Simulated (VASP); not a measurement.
# SrMg5 (P-6m2) in VASP: electric field gradients with BLYP

Aim: the electric field gradients of SrMg5 with BLYP.

Program: VASP 6.6.1. These are calculated values, not measurements. Logs are shortened: lines on timing, memory, paths and dates and some standing lists are left out, and cuts for length are marked.

## (1) The undisturbed crystal

The structure is hexagonal, space group P-6m2 (No. 187). The conventional cell has a = 3.522 Å, b = 3.522 Å, c = 15.377 Å, α = 90.00°, β = 90.00°, γ = 120.00°. Around Sr (site symmetry -6m2) lie 6 Sr at 3.52 Å and 6 Mg at 3.60 Å. Mg (site symmetry 3m) is surrounded by 9 Mg at 3.11 to 3.52 Å. Around Mg (site symmetry 3m) lie 12 Mg at 3.11 to 3.52 Å. Mg (site symmetry -6m2) has 12 Mg at 3.12 to 3.52 Å as nearest neighbours.

The cell comes from a database or a generator and needn't be the stable form of this composition.

## (2) Electric field gradients, BLYP, spin-orbit coupling, no magnetisation (atoms moved at random, drawn with an rms of 0.02 Å)

File INCAR:

```
SYSTEM = SrMg5
PREC     = Accurate       ! precision mode
ENCUT    = 520            ! plane-wave cutoff, eV
EDIFF    = 1E-8           ! SCF threshold, eV
ISMEAR   = 0              ! smearing method
SIGMA    = 0.05           ! smearing width, eV
LREAL    = .False.        ! projectors in reciprocal space
LASPH    = .True.         ! aspherical terms in the spheres
NELM     = 60             ! most SCF steps
ALGO     = Normal         ! electronic algorithm
ISIF     = 2              ! what is computed and relaxed
LWAVE    = .False.        ! write WAVECAR
LCHARG   = .False.        ! write CHGCAR
MAGMOM   = 0 0 0 0 0 0 0 0 0 0 0 0 0 0 0 0 0 0 ! initial moments
LORBIT   = 11             ! projections on sites
LSORBIT  = .True.         ! spin-orbit coupling
GGA_COMPAT= .False.      
GGA      = B5             ! functional
ALDAX    = 1.0          
AGGAX    = 1.0          
AGGAC    = 1.0          
ALDAC    = 0.0          
LEFG     = .True.
```

File KPOINTS:

```
regular mesh
0
Gamma
  7 7 2
  0 0 0
```

File POSCAR:

```
SrMg5
3.522
    0.999994917859      0.000000000000      0.000000000000
   -0.499997458944      0.866021002527      0.000000000000
    0.000000000000      0.000000000000      4.366038046564
Sr Mg
1 5
Direct
    0.6655330000      0.3340170000     -0.0000940000
   -0.0067680000     -0.0021580000      0.1928700000
    0.6664110000      0.3338330000      0.3459350000
    0.0015890000      0.0004300000      0.5007240000
    0.6621180000      0.3323160000      0.6535770000
   -0.0006290000      0.0010660000      0.8068000000
```

Potentials or basis: VASP PAW PBE potentials, release 64 (Sr_sv, Mg).

Run with:

```bash
$ cat potpaw_PBE.64/Sr_sv/POTCAR potpaw_PBE.64/Mg/POTCAR > POTCAR
$ mpirun -np 1 vasp_ncl > vasp.out
```

OUTCAR:

```text
SYSTEM = SrMg5
   PREC = Accurate
   ENCUT = 520
   EDIFF = 1E-8
   ISMEAR = 0
   LREAL = .False.
   LASPH = .True.
   NELM = 60
   ISIF = 2
   LORBIT = 11
   LSORBIT = .True.
   GGA = B5

 ion  position               nearest neighbor table
   1  0.666  0.334  1.000-   2 3.59   2 3.59   6 3.60   6 3.60   6 3.60   2 3.61
   2  0.993  0.998  0.193-   3 3.10   3 3.11   3 3.12   1 3.59   1 3.59   1 3.61
   3  0.666  0.334  0.346-   2 3.10   2 3.11   2 3.12   4 3.13   4 3.13   4 3.13
   4  0.002  0.000  0.501-   5 3.10   5 3.11   5 3.12   3 3.13   3 3.13   3 3.13
   5  0.662  0.332  0.654-   4 3.10   6 3.10   4 3.11   6 3.12   6 3.12   4 3.12
   6  0.999  0.001  0.807-   5 3.10   5 3.12   5 3.12   1 3.60   1 3.60   1 3.60

  LATTYP: Found a hexagonal cell.
 ALAT       =     3.5219821007
 C/A-ratio  =     4.3660602355

  Lattice vectors:

 A1 = (   3.5219821007,   0.0000000000,   0.0000000000)
 A2 = (  -1.7609910504,   3.0501259709,   0.0000000000)
 A3 = (   0.0000000000,   0.0000000000,  15.3771860000)

Analysis of symmetry for initial positions (statically):
=====================================================================
 Subroutine PRICEL returns:
 Original cell was already a primitive cell.

 Routine SETGRP: Setting up the symmetry group for a
 hexagonal supercell.

 Subroutine GETGRP returns: Found  1 space group operations
 (whereof  1 operations were pure point group operations)
 out of a pool of 24 trial point group operations.

The static configuration has the point symmetry C_1 .

Analysis of symmetry for dynamics (positions and initial velocities):
=====================================================================
 Subroutine PRICEL returns:
 Original cell was already a primitive cell.

 Routine SETGRP: Setting up the symmetry group for a
 hexagonal supercell.

 Subroutine GETGRP returns: Found  1 space group operations
 (whereof  1 operations were pure point group operations)
 out of a pool of 24 trial point group operations.

The dynamic configuration has the point symmetry C_1 .

Analysis of structural, dynamic, and magnetic symmetry:
=====================================================================
 Subroutine PRICEL returns:
 Original cell was already a primitive cell.

 Routine SETGRP: Setting up the symmetry group for a
 hexagonal supercell.

 Subroutine GETGRP returns: Found  1 space group operations
 (whereof  1 operations were pure point group operations)
 out of a pool of 24 trial point group operations.

The overall configuration has the point symmetry C_1 .

 Subroutine INISYM returns: Found  1 space group operations
 (whereof  1 operations are pure point group operations),
 and found     1 'primitive' translations

----------------------------------------------------------------------------------------

                                     Primitive cell

  volume of cell :     165.1893

  direct lattice vectors                    reciprocal lattice vectors
     3.521982101  0.000000000  0.000000000     0.283931028  0.163927656  0.000000000
    -1.760991050  3.050125971  0.000000000     0.000000000  0.327855311  0.000000000
     0.000000000  0.000000000 15.377186000     0.000000000  0.000000000  0.065031404

  length of vectors
     3.521982101  3.521982101 15.377186000     0.327855311  0.327855311  0.065031404

  position of ions in fractional coordinates (direct lattice)
     0.665533000  0.334017000  0.999906000
     0.993232000  0.997842000  0.192870000
     0.666411000  0.333833000  0.345935000
     0.001589000  0.000430000  0.500724000
     0.662118000  0.332316000  0.653577000
[... 896 lines left out ...]
  external PRESSURE =      12.8456159 kB  Pullay stress =       0.0000000 kB

 VOLUME and BASIS-vectors are now :
 -----------------------------------------------------------------------------
  energy-cutoff  :      520.00
  volume of cell :      165.19
      direct lattice vectors                 reciprocal lattice vectors
     3.521982101  0.000000000  0.000000000     0.283931028  0.163927656  0.000000000
    -1.760991050  3.050125971  0.000000000     0.000000000  0.327855311  0.000000000
     0.000000000  0.000000000 15.377186000     0.000000000  0.000000000  0.065031404

 POSITION                                       TOTAL-FORCE (eV/Angst)
 -----------------------------------------------------------------------------------
      1.75579      1.01879     15.37574        -0.004139     -0.002368     -0.003724
      1.74095      3.04354      2.96580         0.012681      0.006111     -0.142946
      1.75921      1.01823      5.31951        -0.005520     -0.003706      0.115977
      0.00484      0.00131      7.69973        -0.012219     -0.002180     -0.043432
      1.74676      1.01361     10.05018         0.013729      0.005200     -0.066858
      3.51789      0.00325     12.40631        -0.004531     -0.003057      0.140983
 -----------------------------------------------------------------------------------
    total drift:                                0.000010     -0.000005      0.000030

  FREE ENERGIE OF THE ION-ELECTRON SYSTEM (eV)
  ---------------------------------------------------
  free  energy   TOTEN  =        -4.0272694491 eV

  energy  without entropy=       -4.0208712721  energy(sigma->0) =       -4.02407036

 Electric field gradients (V/A^2)
---------------------------------------------------------------------
 ion       V_xx      V_yy      V_zz      V_xy      V_xz      V_yz
---------------------------------------------------------------------
   1      45.835    45.646   -91.482     0.216    -0.053    -0.028
   2       5.600     5.518   -11.118     0.100     0.140     0.065
   3       3.193     3.068    -6.261     0.083     0.102     0.032
   4       3.026     3.077    -6.103    -0.148    -0.057    -0.022
   5       3.124     3.285    -6.408    -0.209    -0.065    -0.002
   6       5.460     5.535   -10.995    -0.066     0.038     0.031
---------------------------------------------------------------------

 Electric field gradients after diagonalization (V/A^2)
 (convention: |V_zz| > |V_xx| > |V_yy|)
----------------------------------------------------------------------
 ion       V_xx      V_yy      V_zz     asymmetry (V_yy - V_xx)/ V_zz
----------------------------------------------------------------------
   1      45.977    45.505   -91.482       0.005
   2       5.668     5.451   -11.120       0.019
   3       3.236     3.027    -6.262       0.033
   4       3.202     2.901    -6.103       0.049
   5       3.428     2.981    -6.409       0.070
   6       5.573     5.422   -10.995       0.014
----------------------------------------------------------------------

           NMR quadrupolar parameters

 Cq : quadrupolar parameter    Cq=e*Q*V_zz/h
 eta: asymmetry parameters     (V_yy - V_xx)/ V_zz
 Q  : nuclear electric quadrupole moment in mb (millibarn)
----------------------------------------------------------------------
 ion       Cq(MHz)       eta       Q (mb)
----------------------------------------------------------------------
   1      -0.221       0.005       1.000
   2      -0.027       0.019       1.000
   3      -0.015       0.033       1.000
   4      -0.015       0.049       1.000
   5      -0.015       0.070       1.000
   6      -0.027       0.014       1.000
----------------------------------------------------------------------

 Spin-Orbit-Coupling matrix elements

 Ion:    1  E_soc:     -0.1780665
 l=   1
     0.0000000    -0.0295959    -0.0297697
    -0.0295959     0.0000000    -0.0295956
    -0.0297697    -0.0295956     0.0000000
 l=   2
     0.0000000    -0.0000075     0.0000000    -0.0000075     0.0000094
    -0.0000075     0.0000000    -0.0000193    -0.0000126    -0.0000075
     0.0000000    -0.0000193     0.0000000    -0.0000193     0.0000000
    -0.0000075    -0.0000126    -0.0000193     0.0000000    -0.0000075
     0.0000094    -0.0000075     0.0000000    -0.0000075     0.0000000
 l=   3
     0.0000000     0.0000000     0.0000000     0.0000000     0.0000000     0.0000000     0.0000000
     0.0000000     0.0000000     0.0000000     0.0000000     0.0000000     0.0000000     0.0000000
     0.0000000     0.0000000     0.0000000     0.0000000     0.0000000     0.0000000     0.0000000
     0.0000000     0.0000000     0.0000000     0.0000000     0.0000000     0.0000000     0.0000000
[... 89 lines left out ...]
 l=   2
     0.0000000     0.0000000     0.0000000     0.0000000    -0.0000000
     0.0000000     0.0000000     0.0000000     0.0000000     0.0000000
     0.0000000     0.0000000     0.0000000     0.0000000     0.0000000
     0.0000000     0.0000000     0.0000000     0.0000000     0.0000000
    -0.0000000     0.0000000     0.0000000     0.0000000     0.0000000
 l=   3
     0.0000000     0.0000000     0.0000000     0.0000000     0.0000000     0.0000000     0.0000000
     0.0000000     0.0000000     0.0000000     0.0000000     0.0000000     0.0000000     0.0000000
     0.0000000     0.0000000     0.0000000     0.0000000     0.0000000     0.0000000     0.0000000
     0.0000000     0.0000000     0.0000000     0.0000000     0.0000000     0.0000000     0.0000000
     0.0000000     0.0000000     0.0000000     0.0000000     0.0000000     0.0000000     0.0000000
     0.0000000     0.0000000     0.0000000     0.0000000     0.0000000     0.0000000     0.0000000
     0.0000000     0.0000000     0.0000000     0.0000000     0.0000000     0.0000000     0.0000000

 total charge

# of ion       s       p       d       tot
------------------------------------------
    1        2.074   5.748   0.296   8.119
    2        0.241   0.106   0.008   0.356
    3        0.232   0.112   0.010   0.354
    4        0.230   0.114   0.009   0.353
    5        0.232   0.113   0.010   0.355
    6        0.241   0.106   0.008   0.356
--------------------------------------------------
tot          3.251   6.301   0.341   9.893

 magnetization (x)

# of ion       s       p       d       tot
------------------------------------------
    1       -0.000  -0.000  -0.000  -0.000
    2       -0.000  -0.000  -0.000  -0.000
    3       -0.000  -0.000  -0.000  -0.000
    4        0.000  -0.000  -0.000  -0.000
    5       -0.000   0.000   0.000  -0.000
    6       -0.000   0.000  -0.000  -0.000
--------------------------------------------------
tot         -0.000  -0.000  -0.000  -0.000

 magnetization (y)

# of ion       s       p       d       tot
------------------------------------------
    1       -0.000  -0.000  -0.000  -0.000
    2       -0.000  -0.000  -0.000  -0.000
    3       -0.000  -0.000  -0.000  -0.000
    4        0.000  -0.000  -0.000  -0.000
    5       -0.000  -0.000  -0.000  -0.000
    6       -0.000  -0.000  -0.000  -0.000
--------------------------------------------------
tot         -0.000  -0.000  -0.000  -0.000

 magnetization (z)

# of ion       s       p       d       tot
------------------------------------------
    1       -0.000   0.000   0.000   0.000
    2        0.000   0.000   0.000   0.000
    3        0.000   0.000   0.000   0.000
    4        0.000   0.000   0.000   0.000
    5        0.000   0.000   0.000   0.000
    6        0.000   0.000   0.000   0.000
--------------------------------------------------
tot          0.000   0.000   0.000   0.000
```

Run time: 34 min. Hardware: 1 thread of Intel Xeon Platinum 8259CL at 2.50GHz (Skylake/Cascade Lake), shared host; peak memory 1.1 GiB.

Results:

| Quantity | Value |
| --- | --- |
| Free energy | -4.0273 eV |
| Pressure | 1.3 GPa |
| Largest force | 0.144 eV/Å |
| Valence electrons inside the program's atomic spheres | Sr 8.12; Mg 0.36, 0.35 |

Forces on the atoms (eV/Å):
```
Sr  -0.004 -0.002 -0.004
Mg   0.013  0.006 -0.143
Mg  -0.006 -0.004  0.116
Mg  -0.012 -0.002 -0.043
Mg   0.014  0.005 -0.067
Mg  -0.005 -0.003  0.141
```

Stress tensor (GPa, compression positive):
```
0.67 0.00 0.00
0.00 0.68 0.00
0.00 0.00 2.50
```

Electric field gradients, principal values (V/Å²):
| atom | Vxx | Vyy | Vzz |
| --- | --- | --- | --- |
| 1 Sr | 45.505 | 45.977 | -91.482 |
| 2 Mg | 5.451 | 5.668 | -11.120 |
| 3 Mg | 3.027 | 3.236 | -6.262 |
| 4 Mg | 2.901 | 3.202 | -6.103 |
| 5 Mg | 2.981 | 3.428 | -6.409 |
| 6 Mg | 5.422 | 5.573 | -10.995 |

Caveat: the PAW data sets were made with another functional, which shifts forces and pressure a little.
